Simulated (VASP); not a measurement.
# TiRe (Pm-3m) in VASP: single point with PBEsol

Aim: the single point of TiRe with PBEsol.

Everything below comes from runs of VASP 6.6.1. Logs are shortened: lines on timing, memory, paths and dates and some standing lists are left out, and cuts for length are marked.

**1. The cell of the first run**

Symmetry: Pm-3m, No. 221, cubic system. The conventional cell has a = 3.118 Å, b = 3.118 Å, c = 3.118 Å, α = 90.00°, β = 90.00°, γ = 90.00°. Ti (site symmetry m-3m) has 8 Re at 2.70 Å and 6 Ti at 3.12 Å within 3.6 Å. Within 3.6 Å of Re (site symmetry m-3m) lie 8 Ti at 2.70 Å and 6 Re at 3.12 Å.

**2. Single point, PBEsol, non-collinear spin, zero start, spin-orbit coupling**

Contents of INCAR:

```
PREC = Accurate
ENCUT = 520
EDIFF = 1E-7
ISMEAR = -1
SIGMA = 0.05
LREAL = F
LASPH = T
NELM = 150
ALGO = Normal
ISIF = 2
LWAVE = F
LCHARG = T
MAGMOM = 0 0 0 0 0 0
LORBIT = 11
LSORBIT = T
GGA_COMPAT = F
LORBMOM = T
LMAXMIX = 4
GGA = PS
LVHAR = T
NBANDS = 31
```

Contents of KPOINTS:

```
regular mesh
0
Gamma
  7 7 7
```

Contents of POSCAR:

```
TiRe
1.0
    3.1180000000      0.0000000000      0.0000000000
    0.0000000000      3.1180000000      0.0000000000
    0.0000000000      0.0000000000      3.1180000000
Ti Re
1 1
Direct
    0.5000000000      0.5000000000      0.5000000000
    0.0000000000      0.0000000000      0.0000000000
```

Potentials or basis: VASP PAW PBE potentials, release 64 (Ti_sv, Re).

Started as:

```
$ cat potpaw_PBE.64/Ti_sv/POTCAR potpaw_PBE.64/Re/POTCAR > POTCAR
$ mpirun -np 1 vasp_ncl > vasp.out
```

OUTCAR:

```text
PREC = Accurate
   ENCUT = 520
   EDIFF = 1E-7
   ISMEAR = -1
   LREAL = F
   LASPH = T
   NELM = 150
   ISIF = 2
   LORBIT = 11
   LSORBIT = T
   GGA = PS

 ion  position               nearest neighbor table
   1  0.500  0.500  0.500-   2 2.70   2 2.70   2 2.70   2 2.70   2 2.70   2 2.70   2 2.70   2 2.70

   2  0.000  0.000  0.000-   1 2.70   1 2.70   1 2.70   1 2.70   1 2.70   1 2.70   1 2.70   1 2.70

  LATTYP: Found a simple cubic cell.
 ALAT       =     3.1180000000

  Lattice vectors:

 A1 = (   3.1180000000,   0.0000000000,   0.0000000000)
 A2 = (   0.0000000000,   3.1180000000,   0.0000000000)
 A3 = (   0.0000000000,   0.0000000000,   3.1180000000)

Analysis of symmetry for initial positions (statically):
=====================================================================
 Subroutine PRICEL returns:
 Original cell was already a primitive cell.

 Routine SETGRP: Setting up the symmetry group for a
 simple cubic supercell.

 Subroutine GETGRP returns: Found 48 space group operations
 (whereof 48 operations were pure point group operations)
 out of a pool of 48 trial point group operations.

The static configuration has the point symmetry O_h .

Analysis of symmetry for dynamics (positions and initial velocities):
=====================================================================
 Subroutine PRICEL returns:
 Original cell was already a primitive cell.

 Routine SETGRP: Setting up the symmetry group for a
 simple cubic supercell.

 Subroutine GETGRP returns: Found 48 space group operations
 (whereof 48 operations were pure point group operations)
 out of a pool of 48 trial point group operations.

The dynamic configuration has the point symmetry O_h .

Analysis of structural, dynamic, and magnetic symmetry:
=====================================================================
 Subroutine PRICEL returns:
 Original cell was already a primitive cell.

 Routine SETGRP: Setting up the symmetry group for a
 simple cubic supercell.

 Subroutine GETGRP returns: Found 48 space group operations
 (whereof 48 operations were pure point group operations)
 out of a pool of 48 trial point group operations.

The overall configuration has the point symmetry O_h .

 Subroutine INISYM returns: Found 48 space group operations
 (whereof 48 operations are pure point group operations),
 and found     1 'primitive' translations

----------------------------------------------------------------------------------------

                                     Primitive cell

  volume of cell :      30.3130

  direct lattice vectors                    reciprocal lattice vectors
     3.118000000  0.000000000  0.000000000     0.320718409  0.000000000  0.000000000
     0.000000000  3.118000000  0.000000000     0.000000000  0.320718409  0.000000000
     0.000000000  0.000000000  3.118000000     0.000000000  0.000000000  0.320718409

  length of vectors
     3.118000000  3.118000000  3.118000000     0.320718409  0.320718409  0.320718409

  position of ions in fractional coordinates (direct lattice)
     0.500000000  0.500000000  0.500000000
     0.000000000  0.000000000  0.000000000

  ion indices of the primitive-cell ions
   primitive index   ion index
                 1           1
                 2           2

----------------------------------------------------------------------------------------

 KPOINTS: regular mesh

Automatic generation of k-mesh.
 Grid dimensions read from file:
 generate k-points for:    7    7    7

 Generating k-lattice:

  Cartesian coordinates                     Fractional coordinates (reciprocal lattice)
     0.045816916  0.000000000  0.000000000     0.142857143  0.000000000  0.000000000
     0.000000000  0.045816916  0.000000000     0.000000000  0.142857143  0.000000000
[... 93 lines left out ...]

 number of electron      18.9999997 magnetization      -0.0000000      0.0000000     -0.0000000

 number of electron      18.9999997 magnetization       0.0000000     -0.0000000      0.0000000

 Free energy of the ion-electron system (eV)
  ---------------------------------------------------
  ext. energy  EPLUGINS =         0.00000000
  ---------------------------------------------------
  free energy    TOTEN  =       -22.78832120 eV

  energy without entropy =      -22.76920303  energy(sigma->0) =      -22.77876212

 E-fermi :   7.9610     XC(G=0): -13.0031

 val. band max:        7.9177906516   @ k =   0.4286   0.2857   0.0000
 cond. band min:       8.0404355180   @ k =   0.4286   0.4286   0.1429
 fundamental gap:      0.1226448664
 Fermi energy:         7.9610228622

 k-point     1 :       0.0000    0.0000    0.0000
  band No.  band energies     occupation
      1     -47.8516      1.00000
      2     -47.8516      1.00000
      3     -24.5576      1.00000
      4     -24.5576      1.00000
      5     -23.9050      1.00000
      6     -23.9050      1.00000
[... 669 lines left out ...]
     30      15.8426      0.00000
     31      17.4345      0.00000

------------------------ aborting loop because EDIFF is reached ----------------------------------------

  FORCE on cell =-STRESS in cart. coord.  units (eV):
  Direction    XX          YY          ZZ          XY          YZ          ZX
  --------------------------------------------------------------------------------------
  -------------------------------------------------------------------------------------
  Total       -1.3732184     -1.3732184     -1.3732184      0.0000000      0.0000000      0.0000000
  in kB      -72.5808193    -72.5808193    -72.5808193      0.0000000      0.0000000      0.0000000
  external PRESSURE =     -72.5808193 kB  Pullay stress =       0.0000000 kB

 VOLUME and BASIS-vectors are now :
 -----------------------------------------------------------------------------
  energy-cutoff  :      520.00
  volume of cell :       30.31
      direct lattice vectors                 reciprocal lattice vectors
     3.118000000  0.000000000  0.000000000     0.320718409  0.000000000  0.000000000
     0.000000000  3.118000000  0.000000000     0.000000000  0.320718409  0.000000000
     0.000000000  0.000000000  3.118000000     0.000000000  0.000000000  0.320718409

 POSITION                                       TOTAL-FORCE (eV/Angst)
 -----------------------------------------------------------------------------------
      1.55900      1.55900      1.55900         0.000000      0.000000      0.000000
      0.00000      0.00000      0.00000         0.000000      0.000000      0.000000
 -----------------------------------------------------------------------------------
    total drift:                                0.000000     -0.000000     -0.000000

  FREE ENERGIE OF THE ION-ELECTRON SYSTEM (eV)
  ---------------------------------------------------
  free  energy   TOTEN  =       -22.7883212024 eV

  energy  without entropy=      -22.7692030334  energy(sigma->0) =      -22.77876212

 orbital moment (x)

 # of ion     p       d       tot
 ----------------------------------------
  1         0.000  -0.000  -0.000
  2         0.000   0.000   0.000
 ----------------------------------------
            0.000   0.000   0.000

 orbital moment (y)

 # of ion     p       d       tot
 ----------------------------------------
  1         0.000   0.000   0.000
  2         0.000   0.000   0.000
 ----------------------------------------
            0.000   0.000   0.000

 orbital moment (z)

 # of ion     p       d       tot
 ----------------------------------------
  1         0.000  -0.000  -0.000
  2        -0.000   0.000   0.000
 ----------------------------------------
           -0.000   0.000   0.000

 Spin-Orbit-Coupling matrix elements

 Ion:    1  E_soc:     -0.0147565
 l=   1
     0.0000000    -0.0018421    -0.0018421
    -0.0018421     0.0000000    -0.0018421
    -0.0018421    -0.0018421     0.0000000
 l=   2
     0.0000000    -0.0002674     0.0000000    -0.0002674    -0.0003499
    -0.0002674     0.0000000    -0.0002624    -0.0002674    -0.0000875
     0.0000000    -0.0002624     0.0000000    -0.0002624     0.0000000
    -0.0002674    -0.0002674    -0.0002624     0.0000000    -0.0000875
    -0.0003499    -0.0000875     0.0000000    -0.0000875     0.0000000
 l=   3
     0.0000000     0.0000000     0.0000000     0.0000000     0.0000000     0.0000000     0.0000000
     0.0000000     0.0000000     0.0000000     0.0000000     0.0000000     0.0000000     0.0000000
     0.0000000     0.0000000     0.0000000     0.0000000     0.0000000     0.0000000     0.0000000
     0.0000000     0.0000000     0.0000000     0.0000000     0.0000000     0.0000000     0.0000000
     0.0000000     0.0000000     0.0000000     0.0000000     0.0000000     0.0000000     0.0000000
     0.0000000     0.0000000     0.0000000     0.0000000     0.0000000     0.0000000     0.0000000
     0.0000000     0.0000000     0.0000000     0.0000000     0.0000000     0.0000000     0.0000000

 Ion:    2  E_soc:     -0.5971350
 l=   1
     0.0000000    -0.0331282    -0.0331282
    -0.0331282     0.0000000    -0.0331282
    -0.0331282    -0.0331282     0.0000000
 l=   2
     0.0000000    -0.0175423     0.0000000    -0.0175423    -0.0488519
    -0.0175423     0.0000000    -0.0366390    -0.0175423    -0.0122130
     0.0000000    -0.0366390     0.0000000    -0.0366390     0.0000000
    -0.0175423    -0.0175423    -0.0366390     0.0000000    -0.0122130
    -0.0488519    -0.0122130     0.0000000    -0.0122130     0.0000000
 l=   3
     0.0000000     0.0000000     0.0000000     0.0000000     0.0000000     0.0000000     0.0000000
     0.0000000     0.0000000     0.0000000     0.0000000     0.0000000     0.0000000     0.0000000
     0.0000000     0.0000000     0.0000000     0.0000000     0.0000000     0.0000000     0.0000000
     0.0000000     0.0000000     0.0000000     0.0000000     0.0000000     0.0000000     0.0000000
     0.0000000     0.0000000     0.0000000     0.0000000     0.0000000     0.0000000     0.0000000
     0.0000000     0.0000000     0.0000000     0.0000000     0.0000000     0.0000000     0.0000000
     0.0000000     0.0000000     0.0000000     0.0000000     0.0000000     0.0000000     0.0000000

 total charge

# of ion       s       p       d       tot
------------------------------------------
    1        2.250   6.200   1.966  10.415
    2        0.622   0.511   4.853   5.985
--------------------------------------------------
tot          2.871   6.710   6.819  16.400

 magnetization (x)

# of ion       s       p       d       tot
------------------------------------------
    1        0.000   0.000  -0.000  -0.000
    2        0.000   0.000   0.000   0.000
--------------------------------------------------
tot          0.000   0.000  -0.000  -0.000

 magnetization (y)

# of ion       s       p       d       tot
------------------------------------------
    1        0.000   0.000   0.000   0.000
    2        0.000   0.000   0.000   0.000
--------------------------------------------------
tot          0.000   0.000   0.000   0.000

 magnetization (z)

# of ion       s       p       d       tot
------------------------------------------
    1       -0.000  -0.000  -0.000  -0.000
    2        0.000  -0.000   0.000  -0.000
--------------------------------------------------
tot         -0.000  -0.000  -0.000  -0.000
```

Wall time 21 s (1 thread of Intel Xeon 6975P-C (Granite Rapids), shared host); peak memory 0.21 GiB.

What came out:

| Quantity | Value |
| --- | --- |
| Free energy | -22.7883 eV |
| Pressure | -7.3 GPa |
| Net moment | 0.00 μB per cell |
| Valence electrons inside the program's atomic spheres | Ti 10.41; Re 5.99 |

Moments on the atoms (μB; x, y, z):
```
Ti  0.00 0.00 0.00
Re  0.00 0.00 0.00
```

Caveat: the cell stands under tension; the PAW data sets were made with another functional, which shifts forces and pressure a little.
